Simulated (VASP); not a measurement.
# GdIn (Pm-3m) in VASP: a series of runs

GdIn is run at these levels: LDA; tasks: single point.

All numbers are computed with VASP 6.6.1; they aren't measurements. Logs are shortened: lines on timing, memory, paths and dates and some standing lists are left out, and cuts for length are marked.

### 1 The cell of the first run

The structure is cubic, space group Pm-3m (No. 221). Conventional cell: a = 3.401 Å, b = 3.401 Å, c = 3.401 Å, α = 90.00°, β = 90.00°, γ = 90.00°. Within 3.9 Å of Gd (site symmetry m-3m) lie 8 In at 2.95 Å and 6 Gd at 3.40 Å. Within 3.9 Å of In (site symmetry m-3m) lie 8 Gd at 2.95 Å and 6 In at 3.40 Å.

### 2 Single point, LDA, collinear spin, ferromagnetic start (19.66 Å³/atom)

INCAR reads:

```
PREC = Accurate
ENCUT = 520
EDIFF = 1E-6
ISMEAR = -1
SIGMA = 0.03
LREAL = False
LASPH = True
NELM = 150
ALGO = Normal
ISIF = 2
LWAVE = False
LCHARG = True
ISPIN = 2
MAGMOM = 7 0
LORBIT = 11
LMAXMIX = 6
GGA = CA
LELF = True
LVHAR = True
NBANDS = 26
```

KPOINTS reads:

```
Automatic mesh
0
Gamma
  10 10 10
```

POSCAR reads:

```
GdIn
1.0
    3.4006723267      0.0000000000      0.0000000000
    0.0000000000      3.4006723267      0.0000000000
    0.0000000000      0.0000000000      3.4006723267
Gd In
1 1
Direct
    0.0000000000      0.0000000000      0.0000000000
    0.5000000000      0.5000000000      0.5000000000
```

Potentials or basis: VASP PAW PBE potentials, release 64 (Gd, In_d).

On the command line:

```sh
> cat potpaw_PBE.64/Gd/POTCAR potpaw_PBE.64/In_d/POTCAR > POTCAR
> mpirun -np 1 vasp_std > vasp.out
```

OUTCAR:

```text
PREC = Accurate
   ENCUT = 520
   EDIFF = 1E-6
   ISMEAR = -1
   LREAL = False
   LASPH = True
   NELM = 150
   ISIF = 2
   ISPIN = 2
   LORBIT = 11
   GGA = CA

 ion  position               nearest neighbor table
   1  0.000  0.000  0.000-   2 2.95   2 2.95   2 2.95   2 2.95   2 2.95   2 2.95   2 2.95   2 2.95

   2  0.500  0.500  0.500-   1 2.95   1 2.95   1 2.95   1 2.95   1 2.95   1 2.95   1 2.95   1 2.95

  LATTYP: Found a simple cubic cell.
 ALAT       =     3.4006723267

  Lattice vectors:

 A1 = (   3.4006723267,   0.0000000000,   0.0000000000)
 A2 = (   0.0000000000,   3.4006723267,   0.0000000000)
 A3 = (   0.0000000000,   0.0000000000,   3.4006723267)

Analysis of symmetry for initial positions (statically):
=====================================================================
 Subroutine PRICEL returns:
 Original cell was already a primitive cell.

 Routine SETGRP: Setting up the symmetry group for a
 simple cubic supercell.

 Subroutine GETGRP returns: Found 48 space group operations
 (whereof 48 operations were pure point group operations)
 out of a pool of 48 trial point group operations.

The static configuration has the point symmetry O_h .

Analysis of symmetry for dynamics (positions and initial velocities):
=====================================================================
 Subroutine PRICEL returns:
 Original cell was already a primitive cell.

 Routine SETGRP: Setting up the symmetry group for a
 simple cubic supercell.

 Subroutine GETGRP returns: Found 48 space group operations
 (whereof 48 operations were pure point group operations)
 out of a pool of 48 trial point group operations.

The dynamic configuration has the point symmetry O_h .

Analysis of structural, dynamic, and magnetic symmetry:
=====================================================================
 Subroutine PRICEL returns:
 Original cell was already a primitive cell.

 Routine SETGRP: Setting up the symmetry group for a
 simple cubic supercell.

 Subroutine GETGRP returns: Found 48 space group operations
 (whereof 48 operations were pure point group operations)
 out of a pool of 48 trial point group operations.

The overall configuration has the point symmetry O_h .

 Subroutine INISYM returns: Found 48 space group operations
 (whereof 48 operations are pure point group operations),
 and found     1 'primitive' translations

[... 108 lines left out ...]
   EFERMI =   0.00;   METHOD = LEGACY
   ISMEAR =    -1;   SIGMA  =   0.03  broadening in eV -4-tet -1-fermi 0-gaus
   EFERMI_NEDOS =   21; number of points for ismear=-14 and -15
   IALGO  =     38    algorithm
   IMIX   =      4    mixing-type and parameters
     AMIX     =   0.40;   BMIX     =  1.00
     AMIX_MAG =   1.60;   BMIX_MAG =  1.00
  volume/ion in A,a.u.               =      19.66       132.70
  Fermi-wavevector in a.u.,A,eV,Ry     =   1.512274  2.857784 31.116170  2.286974
  Thomas-Fermi vector in A             =   2.622220
   LORBIT       =     11    0 simple, 1 ext, 2 COOP (PROOUT), +10 PAW based schemes
   GGA     = CA    functional components
   LHFCALC =     F    Hartree Fock is set to
   AEXX    =    0.0000 exact exchange contribution
   IVDW    =     0    specifies the selected vdW correction
   LEPSILON=     F    determine dielectric tensor
   LRPA    =     F    only Hartree local field effects (RPA)
 spin polarized calculation
  energy-cutoff  :      520.00
  volume of cell :       39.33
 maximum number of plane-waves:      1082
 NGX is ok and might be reduce to    28
   NGX = 13   NGY = 13   NGZ = 13

 number of electron      31.0000002 magnetization       7.0390328

 Free energy of the ion-electron system (eV)
  ---------------------------------------------------
  ext. energy  EPLUGINS =         0.00000000
  ---------------------------------------------------
  free energy    TOTEN  =       -15.27088581 eV

  energy without entropy =      -15.26768297  energy(sigma->0) =      -15.26928439

 E-fermi :   8.2278     XC(G=0): -12.4351

 val. band max:        8.2080583453   @ k =   0.5000   0.5000   0.1000
 cond. band min:       8.2422812918   @ k =   0.4000   0.1000   0.1000
 fundamental gap:      0.0342229464
 Fermi energy:         8.2278424115

 spin component 1

 k-point     1 :       0.0000    0.0000    0.0000
  band No.  band energies     occupation
      1     -36.0456      1.00000
      2     -13.4772      1.00000
      3     -13.4772      1.00000
      4     -13.4772      1.00000
      5      -6.4723      1.00000
      6      -6.4723      1.00000
[... 685 lines left out ...]
     25      17.2567      0.00000
     26      18.1828      0.00000

 [... further k-points ...]

 spin component 2

 k-point     1 :       0.0000    0.0000    0.0000
  band No.  band energies     occupation
      1     -33.2344      1.00000
      2     -11.3884      1.00000
      3     -11.3884      1.00000
      4     -11.3884      1.00000
      5      -6.4770      1.00000
      6      -6.4770      1.00000
[... 685 lines left out ...]
     25      17.9558      0.00000
     26      18.6016      0.00000

 [... further k-points ...]
[... 5 lines left out ...]
  --------------------------------------------------------------------------------------
  -------------------------------------------------------------------------------------
  Total        6.9599023      6.9599023      6.9599023      0.0000000      0.0000000     -0.0000000
  in kB      283.5432835    283.5432835    283.5432835      0.0000000      0.0000000     -0.0000000
  external PRESSURE =     283.5432835 kB  Pullay stress =       0.0000000 kB

 VOLUME and BASIS-vectors are now :
 -----------------------------------------------------------------------------
  energy-cutoff  :      520.00
  volume of cell :       39.33
      direct lattice vectors                 reciprocal lattice vectors
     3.400672327  0.000000000  0.000000000     0.294059499  0.000000000  0.000000000
     0.000000000  3.400672327  0.000000000     0.000000000  0.294059499  0.000000000
     0.000000000  0.000000000  3.400672327     0.000000000  0.000000000  0.294059499

 POSITION                                       TOTAL-FORCE (eV/Angst)
 -----------------------------------------------------------------------------------
      0.00000      0.00000      0.00000         0.000000      0.000000      0.000000
      1.70034      1.70034      1.70034         0.000000      0.000000      0.000000
 -----------------------------------------------------------------------------------
    total drift:                                0.000000      0.000000      0.000000

  FREE ENERGIE OF THE ION-ELECTRON SYSTEM (eV)
  ---------------------------------------------------
  free  energy   TOTEN  =       -15.2708858149 eV

  energy  without entropy=      -15.2676829658  energy(sigma->0) =      -15.26928439

 total charge

# of ion       s       p       d       f       tot
--------------------------------------------------
    1        2.049   5.582   0.774   7.025  15.430
    2        0.984   0.974   9.869   0.000  11.827
--------------------------------------------------
tot          3.033   6.556  10.643   7.025  27.257

 magnetization (x)

# of ion       s       p       d       f       tot
--------------------------------------------------
    1        0.001  -0.047   0.120   6.713   6.788
    2       -0.023  -0.009   0.001   0.000  -0.031
--------------------------------------------------
tot         -0.022  -0.056   0.121   6.713   6.757
```

OSZICAR:

```text
N       E                     dE             d eps       ncg     rms          rms(c)
DAV:   1     0.212387237198E+03    0.21239E+03   -0.12195E+04  7756   0.610E+03
DAV:   2     0.205820249442E+02   -0.19181E+03   -0.16524E+03  7226   0.473E+02
[... 15 lines left out ...]
DAV:  18    -0.152712505803E+02   -0.32153E-03   -0.30166E-03  7692   0.181E+00    0.453E+00
DAV:  19    -0.152709072611E+02    0.34332E-03   -0.91789E-04  7984   0.985E-01    0.119E+00
DAV:  20    -0.152708861862E+02    0.21075E-04   -0.91426E-05  8584   0.246E-01    0.235E-01
DAV:  21    -0.152708951811E+02   -0.89949E-05   -0.24459E-05  8792   0.121E-01    0.333E-01
DAV:  22    -0.152708880652E+02    0.71158E-05   -0.89639E-06  7604   0.854E-02    0.251E-02
DAV:  23    -0.152708864147E+02    0.16505E-05   -0.24559E-06  6682   0.407E-02    0.189E-02
DAV:  24    -0.152708858149E+02    0.59983E-06   -0.14630E-06  4626   0.348E-02
   1 F= -.15270886E+02 E0= -.15269284E+02  d E =-.320285E-02  mag=     7.0387
```

stdout:

```text
POSCAR found type information on POSCAR GdIn
 POSCAR found :  2 types and       2 ions
 scaLAPACK will be used
 -----------------------------------------------------------------------------
|                                                                             |
|                                                                             |
|     You enforced a specific xc type in the INCAR file but a different       |
|     I HOPE YOU KNOW WHAT YOU ARE DOING!                                     |
|                                                                             |
 -----------------------------------------------------------------------------

 LDA part: xc-table for (Slater(with rela. corr.)+CA(PZ))
 , standard interpolation
 POSCAR, INCAR and KPOINTS ok, starting setup
 FFT: planning ... GRIDC
 FFT: planning ... GRID_SOFT
 FFT: planning ... GRID
 WAVECAR not read
 entering main loop
```

Wall time 97 s (1 thread of AMD EPYC 9R45 (Zen 5), shared host); peak memory 0.21 GiB.

Results:

```yaml
Free_energy: -15.2709 eV
Pressure: 28.4 GPa
Band_gap_on_the_k_mesh: zero (filled and empty bands overlap)
Net_moment: 7.04 μB per cell
Site_moments: Gd +6.79; In -0.03 μB
Valence_electrons_inside_the_program's_atomic_spheres: Gd 15.43; In 11.83
```

Levels at points of the mesh, in eV from the Fermi level:
Spin up:
```
           k point  band 16  band 17  band 18  band 19  band 20  band 21  band 22  band 23
(0.00, 0.00, 0.00)    -3.96    -3.91    -0.95    -0.95     4.72     4.72     4.72     4.87
(0.50, 0.00, 0.00)    -3.90    -3.85    -3.85    -0.62     0.45     0.45     4.78     6.71
(0.50, 0.50, 0.00)    -3.85    -3.85    -0.64    -0.64    -0.39     2.77     2.77     6.89
(0.50, 0.50, 0.50)    -3.87    -3.71    -3.71    -3.71    -1.17     6.67     6.67     6.67
```
Spin down:
```tsv
k point	band 8	band 9	band 10	band 11	band 12	band 13	band 14	band 15	band 16	band 17
(0.00, 0.00, 0.00)	-14.44	-14.44	-9.03	-0.30	-0.30	0.66	0.66	0.66	0.73	0.73
(0.50, 0.00, 0.00)	-14.37	-14.32	-5.14	-4.49	0.11	0.59	0.73	0.82	0.82	0.88
(0.50, 0.50, 0.00)	-14.54	-14.18	-5.99	-0.73	-0.73	0.29	0.61	0.75	0.75	0.98
(0.50, 0.50, 0.50)	-14.18	-14.18	-3.41	-3.41	-3.41	-2.35	0.79	0.79	0.79	0.95
```

Caveat: the cell stands under pressure; the PAW data sets were made with another functional, which shifts forces and pressure a little; spin-orbit coupling is left out, which moves the levels of the heavy elements; semilocal functionals describe open f shells poorly, which spoils levels, moments and volumes. The state reached can hang on the start; a lower one may exist.

### 3 Single point, LDA, collinear spin, ferromagnetic start (21.35 Å³/atom)

This run uses another cell than the first one, of 21.35 Å³/atom.

INCAR reads:

```
SYSTEM = GdIn
PREC = Accurate
ENCUT = 520
EDIFF = 1E-6
ISMEAR = -1
SIGMA = 0.03
LREAL = .FALSE.
LASPH = .TRUE.
NELM = 150
ALGO = Normal
ISIF = 2
LWAVE = .FALSE.
LCHARG = .FALSE.
ISPIN = 2
MAGMOM = 7 0
LORBIT = 11
LMAXMIX = 6
GGA = CA
NBANDS = 26
```

KPOINTS reads:

```
regular mesh
0
G
  10 10 10
  0 0 0
```

POSCAR reads:

```
GdIn
1.0
    3.4951834187      0.0000000000      0.0000000000
    0.0000000000      3.4951834187      0.0000000000
    0.0000000000      0.0000000000      3.4951834187
Gd In
1 1
Direct
    0.0000000000      0.0000000000      0.0000000000
    0.5000000000      0.5000000000      0.5000000000
```

Potentials or basis: VASP PAW PBE potentials, release 64 (Gd, In_d).

On the command line:

```sh
> cat potpaw_PBE.64/Gd/POTCAR potpaw_PBE.64/In_d/POTCAR > POTCAR
> mpirun -np 1 vasp_std > vasp.out
```

Wall time 84 s (1 thread of AMD EPYC 9R45 (Zen 5), shared host); peak memory 0.21 GiB.

It converged, with:

* Free energy: -15.7317 eV
* Pressure: 16.1 GPa
* Net moment: 7.07 μB per cell
* Site moments: Gd +6.80; In -0.03 μB
* Valence electrons inside the program's atomic spheres: Gd 15.35; In 11.73

Levels at points of the mesh, in eV from the Fermi level:
Spin up:
```tsv
k point	band 16	band 17	band 18	band 19	band 20	band 21	band 22	band 23
(0.00, 0.00, 0.00)	-4.10	-4.04	-0.84	-0.84	4.26	4.26	4.26	4.48
(0.50, 0.00, 0.00)	-4.04	-4.01	-4.01	-0.46	0.47	0.47	4.45	6.13
(0.50, 0.50, 0.00)	-4.01	-4.01	-0.83	-0.83	-0.45	2.57	2.57	6.31
(0.50, 0.50, 0.50)	-4.02	-3.40	-3.40	-3.40	-1.54	5.93	5.93	5.93
```
Spin down:
```csv
k point,band 8,band 9,band 10,band 11,band 12,band 13,band 14,band 15,band 16,band 17
"(0.00, 0.00, 0.00)",-14.33,-14.33,-8.72,-0.19,-0.19,0.55,0.55,0.55,0.62,0.62
"(0.50, 0.00, 0.00)",-14.29,-14.23,-5.26,-4.31,0.27,0.50,0.61,0.69,0.69,0.74
"(0.50, 0.50, 0.00)",-14.40,-14.12,-5.77,-0.83,-0.83,0.22,0.51,0.63,0.63,0.83
"(0.50, 0.50, 0.50)",-14.11,-14.11,-3.10,-3.10,-3.10,-2.48,0.66,0.66,0.66,0.80
```

Caveat: the cell stands under pressure; the PAW data sets were made with another functional, which shifts forces and pressure a little; spin-orbit coupling is left out, which moves the levels of the heavy elements; semilocal functionals describe open f shells poorly, which spoils levels, moments and volumes.

The gap in the log of VASP goes by the Fermi energy; the results here count the filled bands.